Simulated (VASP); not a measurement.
# Sr2CuP2O8: magnetic orders

Is Sr2CuP2O8 a ferromagnet or an antiferromagnet at this level? The start is a computed cell from the Materials Project.

Calculated with VASP 6.6.1; PBE, DFT+U (Cu d 6 eV), spin-polarised, from parallel moments; plane waves and PAW (Sr_sv, Cu, P, O).

## 1. Set-up

Symmetry: C2/m, No. 12, monoclinic system. Conventional cell: a = 11.651 Å, b = 5.133 Å, c = 6.679 Å, α = 90.00°, β = 106.38°, γ = 90.00°. Nearest to Sr lie 9 O at 2.49 to 2.95 Å. Nearest to Cu lie 4 O at 1.96 Å. Nearest to P lie 4 O at 1.53 to 1.58 Å. O has 1 P at 1.58 Å and 1 Cu at 1.96 Å and 2 Sr at 2.70 to 2.79 Å nearest. Nearest to O lie 1 P at 1.55 Å and 3 Sr at 2.74 to 2.95 Å. Nearest to O lie 1 P at 1.53 Å and 2 Sr at 2.49 to 2.56 Å. Farther neighbours and most contacts between anions are not listed.

Structure file:

```xyz
13
Lattice="5.8257 -2.5664 0.0000 5.8257 2.5664 0.0000 -1.8832 0.0000 6.4085" Properties=species:S:1:pos:R:3 pbc="T T T"
Sr    1.5793    0.0000    1.3887
Sr    8.1890    0.0000    5.0198
Cu    4.8841    0.0000    3.2042
P     9.4453    0.0000    1.8576
P     0.3229    0.0000    4.5508
O     6.2877   -1.3082    3.6112
O     3.4806   -1.3082    2.7973
O     3.4806    1.3082    2.7973
O     6.2877    1.3082    3.6112
O     8.2239    0.0000    0.9071
O    -0.9886    0.0000    5.3341
O    10.7569    0.0000    1.0744
O     1.5444    0.0000    5.5014
```

## 2. Magnetic order

Each run starts from other signs of the moments at the same geometry and cutoff; gentle mixing helps it keep them. Any wave vector in a name is a fraction of the reciprocal vectors of the first cell as typed.

File INCAR:

```
SYSTEM = Sr2CuP2O8
PREC = Normal
ENCUT = 480
EDIFF = 1E-06
NELM = 150
ISMEAR = -1
SIGMA = 0.1
LREAL = .FALSE.
ALGO = Normal
GGA = PE
NBANDS = 53
ISPIN = 2
MAGMOM = 0 0 1 0 0 0 0 0 0 0 0 0 0
LDAU = .TRUE.
LDAUTYPE = 2
LDAUL = -1 2 -1 -1
LDAUU = 0 6 0 0
LDAUJ = 0 0 0 0
LDAUPRINT = 1
LASPH = .TRUE.
LMAXMIX = 4
LORBIT = 11
LWAVE = .FALSE.
LCHARG = .TRUE.
KPAR = 4
AMIX = 0.2
BMIX = 1E-04
AMIX_MAG = 0.8
BMIX_MAG = 1E-04
```

File POSCAR:

```
Sr2CuP2O8
1.0
    5.8257320000     -2.5664470000      0.0000000000
    5.8257320000      2.5664470000      0.0000000000
   -1.8832000000      0.0000000000      6.4084910000
Sr Cu P O
2 1 2 8
Direct
    0.1705680000      0.1705680000      0.2166990000
    0.8294320000      0.8294320000      0.7833010000
    0.5000000000      0.5000000000      0.5000000000
    0.8575070000      0.8575070000      0.2898720000
    0.1424930000      0.1424930000      0.7101280000
    0.8855960000      0.3758520000      0.5635040000
    0.6241480000      0.1144040000      0.4364960000
    0.1144040000      0.6241480000      0.4364960000
    0.3758520000      0.8855960000      0.5635040000
    0.7287030000      0.7287030000      0.1415430000
    0.0496820000      0.0496820000      0.8323490000
    0.9503180000      0.9503180000      0.1676510000
    0.2712970000      0.2712970000      0.8584570000
```

File KPOINTS:

```
Automatic mesh
0
Gamma
6 6 4
0 0 0
```

PAW data sets: Sr_sv, Cu, P and O (PBE family, release 64).

Started as:

```
$ mpirun -np 4 vasp_std
```

The program printed:

```text
[banner, memory and clock lines left out]
running    4 mpi-ranks, on    1 nodes
 distrk:  each k-point on    1 cores,    4 groups
 distr:  one band on    1 cores,    1 groups

 POSCAR found type information on POSCAR SrCuP O
 POSCAR found :  4 types and      13 ions
 LDA part: xc-table for (Slater+PW92), standard interpolation
 POSCAR, INCAR and KPOINTS ok, starting setup
 FFT: planning ... GRIDC
 FFT: planning ... GRID_SOFT
 FFT: planning ... GRID
 WAVECAR not read
 entering main loop
       N       E                     dE             d eps       ncg     rms          rms(c)
DAV:   1     0.951391750969E+03    0.95139E+03   -0.41914E+04  9964   0.163E+03
DAV:   2     0.258762435067E+02   -0.92552E+03   -0.88311E+03 11713   0.435E+02
DAV:   3    -0.944130886647E+02   -0.12029E+03   -0.11893E+03 12899   0.171E+02
DAV:   4    -0.998956231727E+02   -0.54825E+01   -0.54639E+01 14840   0.367E+01
DAV:   5    -0.100184100768E+03   -0.28848E+00   -0.28830E+00 16832   0.596E+00    0.374E+01
DAV:   6    -0.900349063142E+02    0.10149E+02   -0.25021E+01 14744   0.418E+01    0.284E+01
DAV:   7    -0.878458851900E+02    0.21890E+01   -0.17266E+01 14896   0.581E+01    0.174E+01
DAV:   8    -0.879027422921E+02   -0.56857E-01   -0.40234E+00 14235   0.430E+01    0.677E+00
DAV:   9    -0.880373015825E+02   -0.13456E+00   -0.55749E-01 15152   0.193E+01    0.185E+00
DAV:  10    -0.880169790996E+02    0.20322E-01   -0.36566E-01 14728   0.187E+01    0.119E+00
DAV:  11    -0.880226919808E+02   -0.57129E-02   -0.10240E-01 14768   0.387E+00    0.769E-01
DAV:  12    -0.880239014473E+02   -0.12095E-02   -0.16724E-02 15784   0.180E+00    0.364E-01
DAV:  13    -0.880249347393E+02   -0.10333E-02   -0.49856E-03 13792   0.597E-01    0.108E-01
DAV:  14    -0.880248961304E+02    0.38609E-04   -0.86947E-04 15680   0.584E-01    0.571E-02
DAV:  15    -0.880249240321E+02   -0.27902E-04   -0.20779E-04 15648   0.256E-01    0.373E-02
DAV:  16    -0.880249275085E+02   -0.34763E-05   -0.53223E-05 14072   0.388E-02    0.134E-02
DAV:  17    -0.880249299101E+02   -0.24016E-05   -0.76573E-06 13376   0.172E-02    0.859E-03
DAV:  18    -0.880249302453E+02   -0.33516E-06   -0.34391E-06 10280   0.198E-02
   1 F= -.88024930E+02 E0= -.88024919E+02  d E =-.225529E-04  mag=     1.0000
```

Elapsed: 3.7 min, on 4 MPI ranks of Intel Xeon Platinum 8488C (Sapphire Rapids), shared host; peak memory 2.7 GiB.

The logs omit lines about the potential files and the build; timing stands in the text.

Parts of OUTCAR (step 2):

```text
ion  position               nearest neighbor table
   1  0.171  0.171  0.217-  12 2.49  11 2.56   7 2.70   8 2.70  10 2.74  10 2.74   6 2.79   9 2.79
                            13 2.95   5 3.31   4 3.31   4 3.31   5 3.40   3 3.77   4 3.81   2 4.21
   2  0.829  0.829  0.783-  11 2.49  12 2.56   6 2.70   9 2.70  13 2.74  13 2.74   8 2.79   7 2.79
                            10 2.95   4 3.31   5 3.31   5 3.31   4 3.40   3 3.77   5 3.81   1 4.21
   3  0.500  0.500  0.500-   6 1.96   7 1.96   8 1.96   9 1.96   1 3.77   2 3.77
   4  0.858  0.858  0.290-  12 1.53  10 1.55   7 1.58   8 1.58   2 3.31   1 3.31   1 3.31   2 3.40
                             1 3.81
   5  0.142  0.142  0.710-  11 1.53  13 1.55   6 1.58   9 1.58   1 3.31   2 3.31   2 3.31   1 3.40
                             2 3.81
   6  0.886  0.376  0.564-   5 1.58   3 1.96   2 2.70   1 2.79
   7  0.624  0.114  0.436-   4 1.58   3 1.96   1 2.70   2 2.79
   8  0.114  0.624  0.436-   4 1.58   3 1.96   1 2.70   2 2.79
   9  0.376  0.886  0.564-   5 1.58   3 1.96   2 2.70   1 2.79
  10  0.729  0.729  0.142-   4 1.55   1 2.74   1 2.74   2 2.95
  11  0.050  0.050  0.832-   5 1.53   2 2.49   1 2.56
  12  0.950  0.950  0.168-   4 1.53   1 2.49   2 2.56
  13  0.271  0.271  0.858-   5 1.55   2 2.74   2 2.74   1 2.95

  LATTYP: Found a base centered monoclinic cell.
 ALAT       =    11.6514640000
 B/A-ratio  =     0.4405363995
 C/A-ratio  =     0.5732722507
 COS(beta)  =    -0.2819389173

 Subroutine GETGRP returns: Found  4 space group operations
 (whereof  4 operations were pure point group operations)

The static configuration has the point symmetry C_2h.

 Found     47 irreducible k-points:

   k-points           NKPTS =     47   k-points in BZ     NKDIM =     47   number of bands    NBANDS=     53

   dimension x,y,z NGX =    36 NGY =   36 NGZ =   36
   dimension x,y,z NGXF=    72 NGYF=   72 NGZF=   72

   ENCUT  =  480.0 eV  35.28 Ry    5.94 a.u.  11.37 11.37 11.93*2*pi/ulx,y,z

   NELECT =      89.0000    total number of electrons

 k-points in reciprocal lattice and weights: Automatic mesh
   0.00000000  0.00000000  0.00000000       0.007
   0.16666667  0.00000000  0.00000000       0.028
   0.33333333  0.00000000 -0.00000000       0.028
   0.50000000  0.00000000  0.00000000       0.014
   0.16666667  0.16666667  0.00000000       0.014
   0.33333333  0.16666667 -0.00000000       0.028
   0.50000000  0.16666667  0.00000000       0.028
  -0.33333333  0.16666667  0.00000000       0.028
  -0.16666667  0.16666667  0.00000000       0.014
[...]
-0.33333333  0.33333333  0.50000000       0.014
   0.50000000  0.50000000  0.50000000       0.007

atom =   3  type =  2  l = 2

 onsite density matrix

spin component  1

  1.0258  0.0155  0.0000  0.0000  0.0000
  0.0155  0.9815  0.0000  0.0000  0.0000
  0.0000  0.0000  0.9696  0.0048  0.0006
  0.0000  0.0000  0.0048  0.9758  0.0027
  0.0000  0.0000  0.0006  0.0027  0.9811

spin component  2

  0.3772 -0.2033  0.0000  0.0000  0.0000
 -0.2033  0.9062  0.0000  0.0000  0.0000
  0.0000  0.0000  0.9660  0.0063  0.0006
  0.0000  0.0000  0.0063  0.9737  0.0029
  0.0000  0.0000  0.0006  0.0029  0.9804

 occupancies and eigenvectors

  o =  0.3081  v =  0.0000  0.0000  0.0000  0.0000  0.0000 -0.9468 -0.3218  0.0000  0.0000  0.0000      0.0000  0.0000  0.0000  0.0000  0.0000  0.0000  0.0000  0.0000  0.0000  0.0000
  o =  0.9624  v =  0.0000  0.0000  0.0000  0.0000  0.0000  0.0000  0.0000  0.8676 -0.4946  0.0509      0.0000  0.0000  0.0000  0.0000  0.0000  0.0000  0.0000  0.0000  0.0000  0.0000
  o =  0.9669  v =  0.0000  0.0000  0.8708 -0.4886  0.0549  0.0000  0.0000  0.0000  0.0000  0.0000      0.0000  0.0000  0.0000  0.0000  0.0000  0.0000  0.0000  0.0000  0.0000  0.0000
  o =  0.9753  v =  0.0000  0.0000  0.0000  0.0000  0.0000 -0.3218  0.9468  0.0000  0.0000  0.0000      0.0000  0.0000  0.0000  0.0000  0.0000  0.0000  0.0000  0.0000  0.0000  0.0000
  o =  0.9756  v =  0.0000  0.0000  0.0000  0.0000  0.0000  0.0000  0.0000  0.4499  0.7373 -0.5040      0.0000  0.0000  0.0000  0.0000  0.0000  0.0000  0.0000  0.0000  0.0000  0.0000
  o =  0.9766  v =  0.3011 -0.9536  0.0000  0.0000  0.0000  0.0000  0.0000  0.0000  0.0000  0.0000      0.0000  0.0000  0.0000  0.0000  0.0000  0.0000  0.0000  0.0000  0.0000  0.0000
  o =  0.9768  v =  0.0000  0.0000  0.4431  0.7313 -0.5186  0.0000  0.0000  0.0000  0.0000  0.0000      0.0000  0.0000  0.0000  0.0000  0.0000  0.0000  0.0000  0.0000  0.0000  0.0000
  o =  0.9821  v =  0.0000  0.0000  0.0000  0.0000  0.0000  0.0000  0.0000  0.2118  0.4602  0.8622      0.0000  0.0000  0.0000  0.0000  0.0000  0.0000  0.0000  0.0000  0.0000  0.0000
  o =  0.9827  v =  0.0000  0.0000  0.2133  0.4759  0.8533  0.0000  0.0000  0.0000  0.0000  0.0000      0.0000  0.0000  0.0000  0.0000  0.0000  0.0000  0.0000  0.0000  0.0000  0.0000
  o =  1.0307  v = -0.9536 -0.3011  0.0000  0.0000  0.0000  0.0000  0.0000  0.0000  0.0000  0.0000      0.0000  0.0000  0.0000  0.0000  0.0000  0.0000  0.0000  0.0000  0.0000  0.0000

 average (electrostatic) potential at core
       1 -37.1516       2 -37.1516       3 -69.1200       4 -87.4753       5 -87.4753
       6 -72.8580       7 -72.8580       8 -72.8580       9 -72.8580      10 -72.1924
      11 -72.3160      12 -72.3160      13 -72.1924

 E-fermi :   2.2047

 spin component 1
 k-point     1 :       0.0000    0.0000    0.0000
  band No.  band energies     occupation
    ...
     41       0.4473      1.00000
     42       0.5861      1.00000
     43       0.6600      1.00000
     44       0.7487      1.00000
     45       0.9822      1.00000
     46       5.5747      0.00000
     47       7.5332      0.00000
     48       8.4090      0.00000
     49       9.0277      0.00000
     50       9.0723      0.00000
    ...

 k-point     2 :       0.1667    0.0000    0.0000
  band No.  band energies     occupation
    ...
     41       0.4773      1.00000
     42       0.5066      1.00000
     43       0.5825      1.00000
     44       0.6984      1.00000
     45       0.9300      1.00000
     46       5.9611      0.00000
     47       7.6900      0.00000
     48       8.5032      0.00000
     49       8.7629      0.00000
     50       8.8791      0.00000
    ...

 k-point     3 :       0.3333    0.0000   -0.0000
  band No.  band energies     occupation
    ...
     41       0.3612      1.00000
     42       0.4563      1.00000
     43       0.4992      1.00000
     44       0.5706      1.00000
     45       0.9337      1.00000
     46       6.8423      0.00000
     47       7.9453      0.00000
     48       8.4025      0.00000
     49       8.6167      0.00000
     50       8.7209      0.00000
    ...

 k-point     4 :       0.5000    0.0000    0.0000
  band No.  band energies     occupation
    ...
     41       0.3182      1.00000
     42       0.3621      1.00000
     43       0.4740      1.00000
     44       0.6175      1.00000
     45       0.9080      1.00000
     46       7.3790      0.00000
     47       7.9519      0.00000
     48       8.4595      0.00000
     49       8.6601      0.00000
     50       8.7268      0.00000
    ...

 k-point     5 :       0.1667    0.1667    0.0000
  band No.  band energies     occupation
    ...
     41       0.4893      1.00000
     42       0.5926      1.00000
     43       0.6536      1.00000
     44       0.8115      1.00000
     45       1.0421      0.99999
     46       5.8081      0.00000
     47       7.6333      0.00000
     48       8.4469      0.00000
     49       8.7392      0.00000
     50       8.9694      0.00000
    ...

 k-point     6 :       0.3333    0.1667   -0.0000
  band No.  band energies     occupation
    ...
     41       0.5095      1.00000
     42       0.5530      1.00000
     43       0.6265      1.00000
     44       0.7232      1.00000
     45       1.0152      0.99999
     46       6.3505      0.00000
     47       7.8474      0.00000
     48       8.4472      0.00000
     49       8.6079      0.00000
     50       8.8134      0.00000
    ...

  Total       -0.6210702     -0.7620579     -0.2204066      0.0000000      0.0000000     -0.2357522
  in kB       -5.1925742     -6.3713285     -1.8427509      0.0000000      0.0000000     -1.9710507
  external PRESSURE =      -4.4688845 kB  Pullay stress =       0.0000000 kB

  energy-cutoff  :      480.00
  volume of cell :      191.63
      direct lattice vectors                 reciprocal lattice vectors
     5.825732000 -2.566447000  0.000000000     0.085826125 -0.194821869  0.025220876
     5.825732000  2.566447000  0.000000000     0.085826125  0.194821869  0.025220876
    -1.883200000  0.000000000  6.408491000     0.000000000  0.000000000  0.156042975

 POSITION                                       TOTAL-FORCE (eV/Angst)
 -----------------------------------------------------------------------------------
      1.57928      0.00000      1.38871         0.038842     -0.000000      0.021296
      8.18898      0.00000      5.01978        -0.038842     -0.000000     -0.021296
      4.88413      0.00000      3.20425        -0.000000     -0.000000      0.000000
      9.44532      0.00000      1.85764        -0.164820     -0.000000      0.113155
      0.32294      0.00000      4.55085         0.164820     -0.000000     -0.113155
      6.28767     -1.30823      3.61121        -0.170515      0.079813     -0.018211
      3.48060     -1.30823      2.79728         0.170515      0.079813      0.018211
      3.48060      1.30823      2.79728         0.170515     -0.079813      0.018211
      6.28767      1.30823      3.61121        -0.170515     -0.079813     -0.018211
      8.22390      0.00000      0.90708        -0.010022     -0.000000     -0.036874
     -0.98861      0.00000      5.33410        -0.062395     -0.000000      0.027392
     10.75688      0.00000      1.07439         0.062395     -0.000000     -0.027392
      1.54436      0.00000      5.50141         0.010022     -0.000000      0.036874
 -----------------------------------------------------------------------------------
    total drift:                                0.000000      0.000000      0.000000

  FREE ENERGIE OF THE ION-ELECTRON SYSTEM (eV)
  ---------------------------------------------------
  free  energy   TOTEN  =       -88.0249302453 eV

  energy  without entropy=      -88.0249076923  energy(sigma->0) =      -88.02491897

 total charge
# of ion       s       p       d       tot
------------------------------------------
    1        1.995   5.788   0.164   7.947
    2        1.995   5.788   0.164   7.947
    3        0.340   0.347   9.117   9.804
    4        0.919   1.507   0.000   2.426
    5        0.919   1.507   0.000   2.426
    6        1.566   3.574   0.000   5.140
    7        1.566   3.574   0.000   5.140
    8        1.566   3.574   0.000   5.140
    9        1.566   3.574   0.000   5.140
   10        1.572   3.550   0.000   5.122
   11        1.573   3.590   0.000   5.163
   12        1.573   3.590   0.000   5.163
   13        1.572   3.550   0.000   5.122
--------------------------------------------------
tot         18.723  43.510   9.446  71.679

 magnetization (x)
# of ion       s       p       d       tot
------------------------------------------
    1       -0.000  -0.000   0.000   0.000
    2       -0.000  -0.000   0.000   0.000
    3       -0.002  -0.000   0.730   0.727
    4        0.000   0.001   0.000   0.002
    5        0.000   0.001   0.000   0.002
    6        0.005   0.048   0.000   0.053
    7        0.005   0.048   0.000   0.053
    8        0.005   0.048   0.000   0.053
    9        0.005   0.048   0.000   0.053
   10        0.000   0.012   0.000   0.012
   11       -0.000   0.000   0.000   0.000
   12       -0.000   0.000   0.000   0.000
   13        0.000   0.012   0.000   0.012
--------------------------------------------------
tot          0.017   0.221   0.730   0.969

[... 6 further parts left out ...]
```

The cell holds one magnetic atom, so no antiferromagnetic order fits into it. The gap is read on the k-mesh alone, so it is an upper bound where the band edges lie off the mesh.

Numbers from this step:

- electronic cycles: 18
- electrons: 89
- free energy (TOTEN): -88.0249 eV
- Fermi energy: 2.205 eV
- moment of the cell, from the last line of the log: 1 μB
- metallic: no
- gap on the k-mesh: 2.007 eV
- least direct gap on the k-mesh: 2.335 eV

[end of part 1 of 2]

[Lines on the potential files, build, host, timing and source positions are cut from VASP's logs without a mark.]

[Logs are printed without paths, hosts, clocks, repeated set-up lines and the standing remarks that a program may print on its own settings, such as how far it seeks lower states.]

[Hosts, paths, dates, database ids (printed as entryN), source tags and the programs' standing remarks are cut or masked in the printed files.]

[Runs that stopped without an error message from VASP are left out.]

[In band tables of VASP the shares of atoms and orbitals are scaled to a sum of 1 inside the atoms' spheres.]
